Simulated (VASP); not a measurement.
# RbBH4 (F-43m) in VASP: single point with PBEsol

Aim: the single point of RbBH4 with PBEsol.

Program: VASP 6.6.1. These are calculated values, not measurements. Logs are shortened: lines on timing, memory, paths and dates and some standing lists are left out, and cuts for length are marked.

**1. The crystal as given**

The structure is cubic, space group F-43m (No. 216). The conventional cell has a = 6.906 Å, b = 6.906 Å, c = 6.906 Å, α = 90.00°, β = 90.00°, γ = 90.00°. Rb (site symmetry -43m) is surrounded by 12 H at 2.92 Å. B (site symmetry -43m) has 4 H at 1.23 Å as nearest neighbours. Around H (site symmetry 3m) lie 1 B at 1.23 Å.

The cell comes from a database or a generator and needn't be the stable form of this composition.

**2. Single point, PBEsol**

INCAR

```
SYSTEM = RbBH4
  PREC = Accurate
  ENCUT = 520
  EDIFF = 1E-6
  ISMEAR = 0
  SIGMA = 0.01
  LREAL = .False.
  LASPH = .True.
  NELM = 60
  ALGO = Normal
  ISIF = 2
  LWAVE = .False.
  LCHARG = .False.
  GGA = PS
  NBANDS = 17
```

KPOINTS

```
Automatic mesh
0
Gamma
  6 6 6
  0 0 0
```

POSCAR

```
RbBH4
1.0
    0.0000000000      3.4532400000      3.4532400000
    3.4532400000      0.0000000000      3.4532400000
    3.4532400000      3.4532400000      0.0000000000
Rb B H
1 1 4
Direct
    0.0000000000      0.0000000000      0.0000000000
    0.5000000000      0.5000000000      0.5000000000
    0.6024150000      0.6024150000      0.6024150000
    0.1927540000      0.6024150000      0.6024150000
    0.6024150000      0.6024150000      0.1927540000
    0.6024150000      0.1927540000      0.6024150000
```

Potentials or basis: VASP PAW PBE potentials, release 64 (Rb_sv, B, H).

Run with:

```sh
$ cat potpaw_PBE.64/Rb_sv/POTCAR potpaw_PBE.64/B/POTCAR potpaw_PBE.64/H/POTCAR > POTCAR
$ mpirun -np 1 vasp_std > vasp.out
```

OUTCAR:

```text
SYSTEM = RbBH4
   PREC = Accurate
   ENCUT = 520
   EDIFF = 1E-6
   ISMEAR = 0
   LREAL = .False.
   LASPH = .True.
   NELM = 60
   ISIF = 2
   GGA = PS

 ion  position               nearest neighbor table
   1  0.000  0.000  0.000-   5 2.92   6 2.92   4 2.92   5 2.92   4 2.92   6 2.92   3 2.92   3 2.92
                             3 2.92   4 2.92   5 2.92   6 2.92   2 3.45   2 3.45   2 3.45   2 3.45
   2  0.500  0.500  0.500-   3 1.23   4 1.23   5 1.23   6 1.23   1 3.45   1 3.45   1 3.45   1 3.45
                             1 3.45   1 3.45
   3  0.602  0.602  0.602-   2 1.23   1 2.92   1 2.92   1 2.92
   4  0.193  0.602  0.602-   2 1.23   1 2.92   1 2.92   1 2.92
   5  0.602  0.602  0.193-   2 1.23   1 2.92   1 2.92   1 2.92
   6  0.602  0.193  0.602-   2 1.23   1 2.92   1 2.92   1 2.92

  LATTYP: Found a face centered cubic cell.
 ALAT       =     6.9064800000

  Lattice vectors:

 A1 = (   0.0000000000,   3.4532400000,   3.4532400000)
 A2 = (   3.4532400000,   0.0000000000,   3.4532400000)
 A3 = (   3.4532400000,   3.4532400000,   0.0000000000)

Analysis of symmetry for initial positions (statically):
=====================================================================
 Subroutine PRICEL returns:
 Original cell was already a primitive cell.

 Routine SETGRP: Setting up the symmetry group for a
 face centered cubic supercell.

 Subroutine GETGRP returns: Found 24 space group operations
 (whereof 24 operations were pure point group operations)
 out of a pool of 48 trial point group operations.

The static configuration has the point symmetry T_d .

Analysis of symmetry for dynamics (positions and initial velocities):
=====================================================================
 Subroutine PRICEL returns:
 Original cell was already a primitive cell.

 Routine SETGRP: Setting up the symmetry group for a
 face centered cubic supercell.

 Subroutine GETGRP returns: Found 24 space group operations
 (whereof 24 operations were pure point group operations)
 out of a pool of 48 trial point group operations.

The dynamic configuration has the point symmetry T_d .

 Subroutine INISYM returns: Found 24 space group operations
 (whereof 24 operations are pure point group operations),
 and found     1 'primitive' translations

----------------------------------------------------------------------------------------

                                     Primitive cell

  volume of cell :      82.3589

  direct lattice vectors                    reciprocal lattice vectors
     0.000000000  3.453240000  3.453240000    -0.144791558  0.144791558  0.144791558
     3.453240000  0.000000000  3.453240000     0.144791558 -0.144791558  0.144791558
     3.453240000  3.453240000  0.000000000     0.144791558  0.144791558 -0.144791558

  length of vectors
     4.883618842  4.883618842  4.883618842     0.250786335  0.250786335  0.250786335

  position of ions in fractional coordinates (direct lattice)
     0.000000000  0.000000000  0.000000000
     0.500000000  0.500000000  0.500000000
     0.602415000  0.602415000  0.602415000
     0.192754000  0.602415000  0.602415000
     0.602415000  0.602415000  0.192754000
     0.602415000  0.192754000  0.602415000

  ion indices of the primitive-cell ions
   primitive index   ion index
                 1           1
                 2           2
                 3           3
                 4           4
                 5           5
                 6           6

----------------------------------------------------------------------------------------

 KPOINTS: Automatic mesh

Automatic generation of k-mesh.
 Grid dimensions read from file:
 generate k-points for:    6    6    6

 Generating k-lattice:

  Cartesian coordinates                     Fractional coordinates (reciprocal lattice)
    -0.024131926  0.024131926  0.024131926     0.166666667  0.000000000  0.000000000
     0.024131926 -0.024131926  0.024131926     0.000000000  0.166666667  0.000000000
     0.024131926  0.024131926 -0.024131926     0.000000000  0.000000000  0.166666667

  Length of vectors
     0.041797723  0.041797723  0.041797723

  Shift w.r.t. Gamma in fractional coordinates (k-lattice)
     0.000000000  0.000000000  0.000000000

 Subroutine IBZKPT returns following result:
 ===========================================

 Found     16 irreducible k-points:

 Following reciprocal coordinates:
            Coordinates               Weight
  0.000000  0.000000  0.000000      1.000000
  0.166667  0.000000  0.000000      8.000000
  0.333333  0.000000  0.000000      8.000000
  0.500000  0.000000  0.000000      4.000000
  0.166667  0.166667  0.000000      6.000000
  0.333333  0.166667  0.000000     24.000000
[... 8 lines left out ...]
 -0.333333  0.333333  0.166667     24.000000
 -0.333333  0.500000  0.166667     12.000000
   k-points           NKPTS =     16   k-points in BZ     NKDIM =     16   number of bands    NBANDS=     17
   number of dos      NEDOS =    301   number of ions     NIONS =      6
   total plane-waves  NPLWV =  46656
   dimension x,y,z NGX =    36 NGY =   36 NGZ =   36
   dimension x,y,z NGXF=    72 NGYF=   72 NGZF=   72
   ions per type =               1   1   4
   NGX,Y,Z   is equivalent  to a cutoff of  12.25, 12.25, 12.25 a.u.
   NGXF,Y,Z  is equivalent  to a cutoff of  24.51, 24.51, 24.51 a.u.
 SYSTEM =  RbBH4
   PREC   = accura    normal or accurate (medium, high low for compatibility)
   ISTART =      0    job   : 0-new  1-cont  2-samecut
   ICHARG =      2    charge: 1-file 2-atom 10-const
   ISPIN  =      1    spin polarized calculation?
   LNONCOLLINEAR =      F non collinear calculations
   LSORBIT =      F    spin-orbit coupling
   LASPH  =      T    aspherical Exc in radial PAW
   ENCUT  =  520.0 eV  38.22 Ry    6.18 a.u.   9.08  9.08  9.08*2*pi/ulx,y,z
   NELM   =     60;   NELMIN=  2; NELMDL= -5     # of ELM steps
   EDIFF  = 0.1E-05   stopping-criterion for ELM
   LREAL  =      F    real-space projection
   EDIFFG = 0.1E-04   stopping-criterion for IOM
   NSW    =      0    number of steps for IOM
   IBRION =     -1    ionic relax: 0-MD 1-quasi-New 2-CG
   NFREE  =      0    steps in history (QN), initial steepest desc. (CG)
   ISIF   =      2    stress and relaxation
   ISYM   =      2    0-nonsym 1-usesym 2-fastsym
   POTIM  = 0.5000    time-step for ionic-motion
   TEBEG  =    0.0;   TEEND  =   0.0 temperature during run
   PSTRESS=    0.0 pullay stress
   NELECT =      16.0000    total number of electrons
   NUPDOWN=      -1.0000    fix difference up-down
   EMIN   =  10.00;   EMAX   =-10.00  energy-range for DOS
   EFERMI =   0.00;   METHOD = LEGACY
   ISMEAR =     0;   SIGMA  =   0.01  broadening in eV -4-tet -1-fermi 0-gaus
   EFERMI_NEDOS =   21; number of points for ismear=-14 and -15
   IALGO  =     38    algorithm
   IMIX   =      4    mixing-type and parameters
     AMIX     =   0.40;   BMIX     =  1.00
     AMIX_MAG =   1.60;   BMIX_MAG =  1.00
  volume/ion in A,a.u.               =      13.73        92.63
  Fermi-wavevector in a.u.,A,eV,Ry     =   0.948152  1.791748 12.231537  0.898993
  Thomas-Fermi vector in A             =   2.076313
   LORBIT       =      0    0 simple, 1 ext, 2 COOP (PROOUT), +10 PAW based schemes
   GGA     = PS    functional components
   LHFCALC =     F    Hartree Fock is set to
   AEXX    =    0.0000 exact exchange contribution
   IVDW    =     0    specifies the selected vdW correction
   LEPSILON=     F    determine dielectric tensor
   LRPA    =     F    only Hartree local field effects (RPA)
 non-spin polarized calculation
 Gauss-broadening in eV      SIGMA  =   0.01
  energy-cutoff  :      520.00
  volume of cell :       82.36
 maximum number of plane-waves:      2252
   NGX = 19   NGY = 19   NGZ = 19

 number of electron      15.9999999 magnetization

 Free energy of the ion-electron system (eV)
  ---------------------------------------------------
  ext. energy  EPLUGINS =         0.00000000
  ---------------------------------------------------
  free energy    TOTEN  =       -23.47746850 eV

  energy without entropy =      -23.47746850  energy(sigma->0) =      -23.47746850

 E-fermi :  -3.3448     XC(G=0):  -7.4104

 val. band max:       -3.4195329664   @ k =   0.0000   0.0000   0.0000
 cond. band min:       2.4817139304   @ k =   0.5000   0.5000   0.0000
 fundamental gap:      5.9012468967
 Fermi energy:        -3.3448375277

 k-point     1 :       0.0000    0.0000    0.0000
  band No.  band energies     occupation
      1     -27.0446      2.00000
      2     -11.1294      2.00000
      3     -11.1294      2.00000
      4     -11.1294      2.00000
      5      -9.1319      2.00000
      6      -3.4196      2.00000
[... 9 lines left out ...]
     16      11.2890      0.00000
     17      11.2890      0.00000

 k-point     2 :       0.1667    0.0000    0.0000
  band No.  band energies     occupation
      1     -27.0425      2.00000
      2     -11.2402      2.00000
      3     -11.1325      2.00000
      4     -11.1325      2.00000
      5      -8.9384      2.00000
      6      -3.7100      2.00000
[... 9 lines left out ...]
     16       9.9370      0.00000
     17      10.5173      0.00000

 k-point     3 :       0.3333    0.0000    0.0000
  band No.  band energies     occupation
      1     -27.0384      2.00000
      2     -11.4240      2.00000
      3     -11.1385      2.00000
      4     -11.1385      2.00000
      5      -8.5666      2.00000
      6      -4.2571      2.00000
[... 232 lines left out ...]
 k-point    15 :      -0.3333    0.3333    0.1667
  band No.  band energies     occupation
      1     -27.0343      2.00000
      2     -11.3721      2.00000
      3     -11.2379      2.00000
      4     -11.1890      2.00000
      5      -8.5303      2.00000
      6      -4.2693      2.00000
[... 9 lines left out ...]
     16       8.4168      0.00000
     17       9.1949      0.00000

 k-point    16 :      -0.3333    0.5000    0.1667
  band No.  band energies     occupation
      1     -27.0336      2.00000
      2     -11.3050      2.00000
      3     -11.2473      2.00000
      4     -11.2355      2.00000
      5      -8.6237      2.00000
      6      -4.1696      2.00000
[... 9 lines left out ...]
     16       8.5929      0.00000
     17       8.8563      0.00000

------------------------ aborting loop because EDIFF is reached ----------------------------------------

  FORCE on cell =-STRESS in cart. coord.  units (eV):
  Direction    XX          YY          ZZ          XY          YZ          ZX
  --------------------------------------------------------------------------------------
  -------------------------------------------------------------------------------------
  Total        0.1231859      0.1231859      0.1231859      0.0000000     -0.0000000      0.0000000
  in kB        2.3964106      2.3964106      2.3964106      0.0000000     -0.0000000      0.0000000
  external PRESSURE =       2.3964106 kB  Pullay stress =       0.0000000 kB

 VOLUME and BASIS-vectors are now :
 -----------------------------------------------------------------------------
  energy-cutoff  :      520.00
  volume of cell :       82.36
      direct lattice vectors                 reciprocal lattice vectors
     0.000000000  3.453240000  3.453240000    -0.144791558  0.144791558  0.144791558
     3.453240000  0.000000000  3.453240000     0.144791558 -0.144791558  0.144791558
     3.453240000  3.453240000  0.000000000     0.144791558  0.144791558 -0.144791558

 POSITION                                       TOTAL-FORCE (eV/Angst)
 -----------------------------------------------------------------------------------
      0.00000      0.00000      0.00000         0.000000      0.000000      0.000000
      3.45324      3.45324      3.45324         0.000000      0.000000      0.000000
      4.16057      4.16057      4.16057         0.122457      0.122457      0.122457
      4.16057      2.74591      2.74591         0.122457     -0.122457     -0.122457
      2.74591      2.74591      4.16057        -0.122457     -0.122457      0.122457
      2.74591      4.16057      2.74591        -0.122457      0.122457     -0.122457
 -----------------------------------------------------------------------------------
    total drift:                                0.000368      0.000368      0.000368

  FREE ENERGIE OF THE ION-ELECTRON SYSTEM (eV)
  ---------------------------------------------------
  free  energy   TOTEN  =       -23.4774685024 eV

  energy  without entropy=      -23.4774685024  energy(sigma->0) =      -23.47746850
```

Run time: 11 s. Hardware: 1 thread of Intel Xeon 6975P-C (Granite Rapids), shared host; peak memory 0.2 GiB.

Results:

- Free energy: -23.4775 eV
- Pressure: 0.2 GPa
- Largest force: 0.212 eV/Å
- Band gap on the k mesh: 5.90 eV, indirect (least direct gap 6.01 eV)

Forces on the atoms (eV/Å):
```
Rb   0.000  0.000  0.000
B    0.000  0.000  0.000
H    0.122  0.122  0.122
H    0.122 -0.122 -0.122
H   -0.122 -0.122  0.122
H   -0.122  0.122 -0.122
```

Levels at points of the mesh, in eV from the valence-band top:
```
           k point  band 4  band 5  band 6  band 7  band 8  band 9  band 10  band 11  band 12  band 13
(0.00, 0.00, 0.00)   -7.71   -5.71    0.00    0.00    0.00    6.17     7.51     7.51     7.51     9.05
(0.50, 0.00, 0.00)   -7.72   -4.96   -1.11   -0.26   -0.26    7.19     8.34     9.70     9.70    10.05
(0.50, 0.50, 0.00)   -7.79   -5.33   -0.75   -0.11   -0.11    5.90     8.25     9.73    10.23    10.86
```

Caveat: the PAW data sets were made with another functional, which shifts forces and pressure a little. A k mesh can miss the band edges.
